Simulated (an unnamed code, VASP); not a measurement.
# Zr3N4 (Pnma): VASP beside the unnamed code, part 2 of 3

Wanted: the spread between two codes on one cell, functional and k mesh. Of the first pair: The structure shown is the start of the unnamed-code relaxation below; VASP solves that cell, so the two are compared at the walk's first step.

VASP 6.6.1 and the unnamed code.

So far: Set-up; the unnamed code: relaxation, PBE.

### Step 3. VASP: single point, PBE, start cell, pair 1

Level of this step: PBE; plane waves and PAW (Zr_sv, N) (VASP).

The same cell, functional, mesh and smearing now go to VASP, with its own data sets.

Lines of VASP's logs that name or quote its potential files are left out.

INCAR reads:

```
SYSTEM = Zr3N4
PREC = Accurate
ENCUT = 520
EDIFF = 1E-06
NELM = 120
ISMEAR = -1
SIGMA = 0.01
LREAL = .FALSE.
ALGO = Normal
GGA = PE
NBANDS = 132
LASPH = .TRUE.
LORBIT = 11
LWAVE = .FALSE.
LCHARG = .FALSE.
ISIF = 2
GGA_COMPAT = .FALSE.
EFERMI = MIDGAP
KPAR = 4
```

POSCAR reads:

```
Zr3N4
1.0
    9.8018120000      0.0000000000      0.0000000000
    0.0000000000      3.2836220000      0.0000000000
    0.0000000000      0.0000000000     10.8241340000
Zr N
12 16
Direct
    0.7308911862      0.2499998477      0.6473259662
    0.2691088138      0.7499998477      0.3526740338
    0.2308911862      0.2499998477      0.8526740338
    0.7691088138      0.7499998477      0.1473259662
    0.6067055765      0.2499998477      0.9063706159
    0.3932944235      0.7499998477      0.0936293841
    0.1067055765      0.2499998477      0.5936293841
    0.8932944235      0.7499998477      0.4063706159
    0.5690176469      0.2499998477      0.3753023568
    0.4309823531      0.7499998477      0.6246976432
    0.0690176469      0.2499998477      0.1246976432
    0.9309823531      0.7499998477      0.8753023568
    0.3969679280      0.2499998477      0.9721841951
    0.6030320720      0.7499998477      0.0278158049
    0.8969679280      0.2499998477      0.5278158049
    0.1030320720      0.7499998477      0.4721841951
    0.0054556239      0.2499998477      0.7743616256
    0.9945443761      0.7499998477      0.2256383744
    0.5054556239      0.2499998477      0.7256383744
    0.4945443761      0.7499998477      0.2743616256
    0.8570769364      0.2499998477      0.0185775601
    0.1429230636      0.7499998477      0.9814224399
    0.3570769364      0.2499998477      0.4814224399
    0.6429230636      0.7499998477      0.5185775601
    0.7371361540      0.7499998477      0.7852308554
    0.2628638460      0.2499998477      0.2147691446
    0.2371361540      0.7499998477      0.7147691446
    0.7628638460      0.2499998477      0.2852308554
```

KPOINTS reads:

```
Automatic mesh
0
Gamma
3 8 3
0 0 0
```

The projector-augmented-wave data sets are Zr_sv and N (PBE family, release 64).

Started as:

```sh
$ mpirun -np 4 vasp_std
```

Numbers of over 12 decimals in the logs are rounded to 6 here.

What it wrote:

```text
[banner, memory and clock lines left out]
running    4 mpi-ranks, on    1 nodes
 distrk:  each k-point on    1 cores,    4 groups
 distr:  one band on    1 cores,    1 groups

 POSCAR found type information on POSCAR ZrN
 POSCAR found :  2 types and      28 ions
|                                                                             |
|               ----> ADVICE to this user running VASP <----                  |
|                                                                             |
|     You have a (more or less) 'large supercell' and for larger cells it     |
|     might be more efficient to use real-space projection operators.         |
|     Therefore, try LREAL= Auto in the INCAR file.                           |
|     Mind: For very accurate calculation, you might also keep the            |
|     reciprocal projection scheme (i.e. LREAL=.FALSE.).                      |
|                                                                             |

 LDA part: xc-table for (Slater+PW92), standard interpolation
 POSCAR, INCAR and KPOINTS ok, starting setup
 FFT: planning ... GRIDC
 FFT: planning ... GRID_SOFT
 FFT: planning ... GRID
 WAVECAR not read
 entering main loop
       N       E                     dE             d eps       ncg     rms          rms(c)
DAV:   1     0.235241928742E+04    0.23524E+04   -0.12105E+05  5280   0.173E+03
DAV:   2    -0.717587723453E+02   -0.24242E+04   -0.23345E+04  6104   0.506E+02
DAV:   3    -0.324701256410E+03   -0.25294E+03   -0.25096E+03  7504   0.140E+02
DAV:   4    -0.341846233453E+03   -0.17145E+02   -0.17125E+02  8000   0.322E+01
DAV:   5    -0.343249354904E+03   -0.14031E+01   -0.14030E+01  7624   0.717E+00    0.829E+01
DAV:   6    -0.279402207041E+03    0.63847E+02   -0.41954E+02  5968   0.486E+01    0.331E+01
DAV:   7    -0.279397824448E+03    0.43826E-02   -0.34981E+01  6784   0.141E+01    0.194E+01
DAV:   8    -0.279454010541E+03   -0.56186E-01   -0.32568E+00  7312   0.503E+00    0.256E+00
DAV:   9    -0.279437703419E+03    0.16307E-01   -0.55618E-01  7136   0.221E+00    0.153E+00
DAV:  10    -0.279439944306E+03   -0.22409E-02   -0.66140E-02  6392   0.921E-01    0.712E-01
DAV:  11    -0.279441073757E+03   -0.11295E-02   -0.27682E-02  7304   0.488E-01    0.210E-01
DAV:  12    -0.279441028483E+03    0.45274E-04   -0.25908E-03  6880   0.161E-01    0.775E-02
DAV:  13    -0.279441002224E+03    0.26259E-04   -0.33245E-04  6248   0.570E-02    0.293E-02
DAV:  14    -0.279441005720E+03   -0.34960E-05   -0.37221E-05  6728   0.181E-02    0.780E-03
DAV:  15    -0.279441008287E+03   -0.25667E-05   -0.62512E-06  5640   0.700E-03    0.375E-03
DAV:  16    -0.279441008448E+03   -0.16161E-06   -0.73322E-07  3368   0.278E-03
   1 F= -.27944101E+03 E0= -.27944101E+03  d E =0.000000E+00
```

From OUTCAR (step 3):

```text
ion  position               nearest neighbor table
   1  0.731  0.250  0.647-  15 2.08  25 2.22  25 2.22  24 2.32  24 2.32  19 2.37   5 3.06   9 3.34
                            10 3.38  10 3.38   8 3.47   8 3.47  12 3.55  12 3.55   7 3.73
   2  0.269  0.750  0.353-  16 2.08  26 2.22  26 2.22  23 2.32  23 2.32  20 2.37   6 3.06  10 3.34
                             9 3.38   9 3.38   7 3.47   7 3.47  11 3.55  11 3.55   8 3.73
   3  0.231  0.250  0.853-  13 2.08  27 2.22  27 2.22  22 2.32  22 2.32  17 2.37   7 3.06  11 3.34
                            12 3.38  12 3.38   6 3.47   6 3.47  10 3.55  10 3.55   5 3.73
   4  0.769  0.750  0.147-  14 2.08  28 2.22  28 2.22  21 2.32  21 2.32  18 2.37   8 3.06  12 3.34
                            11 3.38  11 3.38   5 3.47   5 3.47   9 3.55   9 3.55   6 3.73
   5  0.607  0.250  0.906-  14 2.10  14 2.10  13 2.18  19 2.19  25 2.46  25 2.46  21 2.74   1 3.06
                             6 3.34   6 3.34   4 3.47   4 3.47  12 3.59  12 3.59   3 3.73  10 3.87
   6  0.393  0.750  0.094-  13 2.10  13 2.10  14 2.18  20 2.19  26 2.46  26 2.46  22 2.74   2 3.06
                             5 3.34   5 3.34   3 3.47   3 3.47  11 3.59  11 3.59   4 3.73   9 3.87
   7  0.107  0.250  0.594-  16 2.10  16 2.10  15 2.18  17 2.19  27 2.46  27 2.46  23 2.74   3 3.06
                             8 3.34   8 3.34   2 3.47   2 3.47  10 3.59  10 3.59   1 3.73  12 3.87
   8  0.893  0.750  0.406-  15 2.10  15 2.10  16 2.18  18 2.19  28 2.46  28 2.46  24 2.74   4 3.06
                             7 3.34   7 3.34   1 3.47   1 3.47   9 3.59   9 3.59   2 3.73  11 3.87
   9  0.569  0.250  0.375-  20 2.10  20 2.10  28 2.14  24 2.37  24 2.37  23 2.37   1 3.34   2 3.38
                             2 3.38  10 3.44  10 3.44   4 3.55   4 3.55   8 3.59   8 3.59   6 3.87
  10  0.431  0.750  0.625-  19 2.10  19 2.10  27 2.14  23 2.37  23 2.37  24 2.37   2 3.34   1 3.38
                             1 3.38   9 3.44   9 3.44   3 3.55   3 3.55   7 3.59   7 3.59   5 3.87
  11  0.069  0.250  0.125-  18 2.10  18 2.10  26 2.14  22 2.37  22 2.37  21 2.37   3 3.34   4 3.38
                             4 3.38  12 3.44  12 3.44   2 3.55   2 3.55   6 3.59   6 3.59   8 3.87
  12  0.931  0.750  0.875-  17 2.10  17 2.10  25 2.14  21 2.37  21 2.37  22 2.37   4 3.34   3 3.38
                             3 3.38  11 3.44  11 3.44   1 3.55   1 3.55   5 3.59   5 3.59   7 3.87
  13  0.397  0.250  0.972-   3 2.08   6 2.10   6 2.10   5 2.18
  14  0.603  0.750  0.028-   4 2.08   5 2.10   5 2.10   6 2.18
  15  0.897  0.250  0.528-   1 2.08   8 2.10   8 2.10   7 2.18
  16  0.103  0.750  0.472-   2 2.08   7 2.10   7 2.10   8 2.18
  17  0.005  0.250  0.774-  12 2.10  12 2.10   7 2.19   3 2.37
  18  0.995  0.750  0.226-  11 2.10  11 2.10   8 2.19   4 2.37
  19  0.505  0.250  0.726-  10 2.10  10 2.10   5 2.19   1 2.37
  20  0.495  0.750  0.274-   9 2.10   9 2.10   6 2.19   2 2.37
  21  0.857  0.250  0.019-   4 2.32   4 2.32  12 2.37  12 2.37  11 2.37   5 2.74
  22  0.143  0.750  0.981-   3 2.32   3 2.32  11 2.37  11 2.37  12 2.37   6 2.74
  23  0.357  0.250  0.481-   2 2.32   2 2.32  10 2.37  10 2.37   9 2.37   7 2.74
  24  0.643  0.750  0.519-   1 2.32   1 2.32   9 2.37   9 2.37  10 2.37   8 2.74
  25  0.737  0.750  0.785-  12 2.14   1 2.22   1 2.22   5 2.46   5 2.46
  26  0.263  0.250  0.215-  11 2.14   2 2.22   2 2.22   6 2.46   6 2.46
  27  0.237  0.750  0.715-  10 2.14   3 2.22   3 2.22   7 2.46   7 2.46
  28  0.763  0.250  0.285-   9 2.14   4 2.22   4 2.22   8 2.46   8 2.46

  LATTYP: Found a simple orthorhombic cell.
 ALAT       =     3.2836220000
 B/A-ratio  =     2.9850610088
 C/A-ratio  =     3.2964007428

 Subroutine GETGRP returns: Found  8 space group operations
 (whereof  2 operations were pure point group operations)

The static configuration has the point symmetry S_2 .
 The point group associated with its full space group is D_2h.

 Found     20 irreducible k-points:

   k-points           NKPTS =     20   k-points in BZ     NKDIM =     20   number of bands    NBANDS=    132

   dimension x,y,z NGX =    80 NGY =   24 NGZ =   84
   dimension x,y,z NGXF=   160 NGYF=   48 NGZF=  168

   ENCUT  =  520.0 eV  38.22 Ry    6.18 a.u.  18.22  6.11 20.13*2*pi/ulx,y,z

   NELECT =     224.0000    total number of electrons

 k-points in reciprocal lattice and weights: Automatic mesh
   0.00000000  0.00000000  0.00000000       0.014
   0.33333333  0.00000000  0.00000000       0.028
   0.00000000  0.12500000  0.00000000       0.028
   0.33333333  0.12500000  0.00000000       0.056
   0.00000000  0.25000000  0.00000000       0.028
   0.33333333  0.25000000  0.00000000       0.056
   0.00000000  0.37500000  0.00000000       0.028
   0.33333333  0.37500000  0.00000000       0.056
   0.00000000  0.50000000  0.00000000       0.014
[...]
0.00000000  0.50000000  0.33333333       0.028
   0.33333333  0.50000000  0.33333333       0.056

 average (electrostatic) potential at core
       1 -74.7727       2 -74.7727       3 -74.7727       4 -74.7727       5 -74.5823
       6 -74.5823       7 -74.5823       8 -74.5823       9 -74.4429      10 -74.4429
      11 -74.4429      12 -74.4429      13 -58.7041      14 -58.7041      15 -58.7041
      16 -58.7041      17 -58.5328      18 -58.5328      19 -58.5328      20 -58.5328
      21 -58.9000      22 -58.9000      23 -58.9000      24 -58.9000      25 -58.6827
      26 -58.6827      27 -58.6827      28 -58.6827

 E-fermi :   9.1837

 k-point     1 :       0.0000    0.0000    0.0000
  band No.  band energies     occupation
    ...
    108       8.0101      2.00000
    109       8.1104      2.00000
    110       8.1971      2.00000
    111       8.3113      2.00000
    112       8.6344      2.00000
    113       9.7640      0.00000
    114       9.8945      0.00000
    115       9.9341      0.00000
    116      10.3967      0.00000
    117      10.6576      0.00000
    ...

 k-point     2 :       0.3333    0.0000    0.0000
  band No.  band energies     occupation
    ...
    108       8.0168      2.00000
    109       8.0388      2.00000
    110       8.0463      2.00000
    111       8.1015      2.00000
    112       8.2875      2.00000
    113       9.7335      0.00000
    114       9.8265      0.00000
    115      10.2072      0.00000
    116      10.5194      0.00000
    117      10.7043      0.00000
    ...

 k-point     3 :       0.0000    0.1250    0.0000
  band No.  band energies     occupation
    ...
    108       7.8628      2.00000
    109       7.9286      2.00000
    110       8.0857      2.00000
    111       8.1587      2.00000
    112       8.4289      2.00000
    113      10.0788      0.00000
    114      10.1820      0.00000
    115      10.2570      0.00000
    116      10.6414      0.00000
    117      11.0432      0.00000
    ...

  Total        3.3759062      3.4000385      3.7269270      0.0000000      0.0000000      0.0000000
  in kB       15.5255956     15.6365786     17.1399196      0.0000000      0.0000000      0.0000000
  external PRESSURE =      16.1006979 kB  Pullay stress =       0.0000000 kB

  energy-cutoff  :      520.00
  volume of cell :      348.38
      direct lattice vectors                 reciprocal lattice vectors
     9.801812000  0.000000000  0.000000000     0.102021953  0.000000000  0.000000000
     0.000000000  3.283622000  0.000000000     0.000000000  0.304541753  0.000000000
     0.000000000  0.000000000 10.824134000     0.000000000  0.000000000  0.092386144

 POSITION                                       TOTAL-FORCE (eV/Angst)
 -----------------------------------------------------------------------------------
      7.16406      0.82090      7.00674        -0.036385      0.000000     -0.006197
      2.63775      2.46272      3.81739         0.036385      0.000000      0.006197
      2.26315      0.82090      9.22946        -0.036385      0.000000      0.006197
      7.53866      2.46272      1.59468         0.036385      0.000000     -0.006197
      5.94681      0.82090      9.81068         0.083969      0.000000     -0.016964
      3.85500      2.46272      1.01346        -0.083969      0.000000      0.016964
      1.04591      0.82090      6.42552         0.083969      0.000000      0.016964
      8.75590      2.46272      4.39861        -0.083969      0.000000     -0.016964
      5.57740      0.82090      4.06232         0.021936      0.000000      0.089640
      4.22441      2.46272      6.76181        -0.021936      0.000000     -0.089640
      0.67650      0.82090      1.34974         0.021936      0.000000     -0.089640
      9.12531      2.46272      9.47439        -0.021936      0.000000      0.089640
      3.89101      0.82090     10.52305         0.039810      0.000000     -0.019103
      5.91081      2.46272      0.30108        -0.039810      0.000000      0.019103
      8.79191      0.82090      5.71315         0.039810      0.000000      0.019103
      1.00990      2.46272      5.11099        -0.039810      0.000000     -0.019103
      0.05347      0.82090      8.38179         0.004017      0.000000     -0.063508
      9.74834      2.46272      2.44234        -0.004017      0.000000      0.063508
      4.95438      0.82090      7.85441         0.004017      0.000000      0.063508
      4.84743      2.46272      2.96973        -0.004017      0.000000     -0.063508
      8.40091      0.82090      0.20109        -0.038409      0.000000     -0.031526
      1.40090      2.46272     10.62305         0.038409      0.000000      0.031526
      3.50000      0.82090      5.21098        -0.038409      0.000000      0.031526
      6.30181      2.46272      5.61315         0.038409      0.000000     -0.031526
      7.22527      2.46272      8.49944        -0.043697      0.000000     -0.003374
      2.57654      0.82090      2.32469         0.043697      0.000000      0.003374
      2.32436      2.46272      7.73676        -0.043697      0.000000      0.003374
      7.47745      0.82090      3.08738         0.043697      0.000000     -0.003374
 -----------------------------------------------------------------------------------
    total drift:                                0.000138      0.000751      0.002385

  FREE ENERGIE OF THE ION-ELECTRON SYSTEM (eV)
  ---------------------------------------------------
  free  energy   TOTEN  =      -279.4410084484 eV

  energy  without entropy=     -279.4410084484  energy(sigma->0) =     -279.44100845

 total charge
# of ion       s       p       d       tot
------------------------------------------
    1        2.181   6.045   1.511   9.737
    2        2.181   6.045   1.511   9.737
    3        2.181   6.045   1.511   9.737
    4        2.181   6.045   1.511   9.737
    5        2.183   6.039   1.569   9.792
    6        2.183   6.039   1.569   9.792
    7        2.183   6.039   1.569   9.792
    8        2.183   6.039   1.569   9.792
    9        2.195   6.056   1.530   9.781
   10        2.195   6.056   1.530   9.781
   11        2.195   6.056   1.530   9.781
   12        2.195   6.056   1.530   9.781
   13        1.266   2.546   0.000   3.812
   14        1.266   2.546   0.000   3.812
   15        1.266   2.546   0.000   3.812
   16        1.266   2.546   0.000   3.812
   17        1.261   2.492   0.000   3.753
   18        1.261   2.492   0.000   3.753
   19        1.261   2.492   0.000   3.753
   20        1.261   2.492   0.000   3.753
   21        1.243   2.428   0.000   3.671
   22        1.243   2.428   0.000   3.671
   23        1.243   2.428   0.000   3.671
   24        1.243   2.428   0.000   3.671
   25        1.250   2.478   0.000   3.729
   26        1.250   2.478   0.000   3.729
   27        1.250   2.478   0.000   3.729
   28        1.250   2.478   0.000   3.729
--------------------------------------------------
tot         46.317 112.344  18.440 177.101

[... 3 further parts left out ...]
```

The run ends at a pressure of 1.61 GPa, with forces up to 0.092 eV/Å.

### Step 4. Side by side

Known differences besides the potentials themselves: the cutoff is 420 eV in the unnamed code and 520 eV in VASP. Total energies have different zeros and are not compared.

Forces on 7 of the 28 atoms, those with the largest forces and the largest differences (eV/Å; atoms numbered as in POSCAR):

| atom | unnamed code x, y, z | VASP x, y, z |
| --- | --- | --- |
| Zr6 | -0.074, 0.000, 0.002 | -0.084, 0.000, 0.017 |
| Zr7 | 0.074, 0.000, 0.002 | 0.084, 0.000, 0.017 |
| Zr8 | -0.074, 0.000, -0.002 | -0.084, 0.000, -0.017 |
| Zr9 | 0.017, 0.000, 0.081 | 0.022, 0.000, 0.090 |
| Zr10 | -0.017, 0.000, -0.081 | -0.022, 0.000, -0.090 |
| Zr11 | 0.017, 0.000, -0.081 | 0.022, 0.000, -0.090 |
| Zr12 | -0.017, 0.000, 0.081 | -0.022, 0.000, 0.090 |

The forces differ by 5.9 meV/Å r.m.s., which is 16.2 % of the r.m.s. force of 0.036 eV/Å (both taken over all components).

[end of part 2 of 3]

[Lines on the potential files, build, host, timing and source positions are cut from VASP's logs without a mark.]

[Logs are printed without paths, hosts, clocks, repeated set-up lines and the standing remarks that a program may print on its own settings, such as how far it seeks lower states.]

[Hosts, paths, dates, database ids (printed as entryN), source tags and the programs' standing remarks are cut or masked in the printed files.]

[VASP runs that did not converge can be left out without a line of their own.]
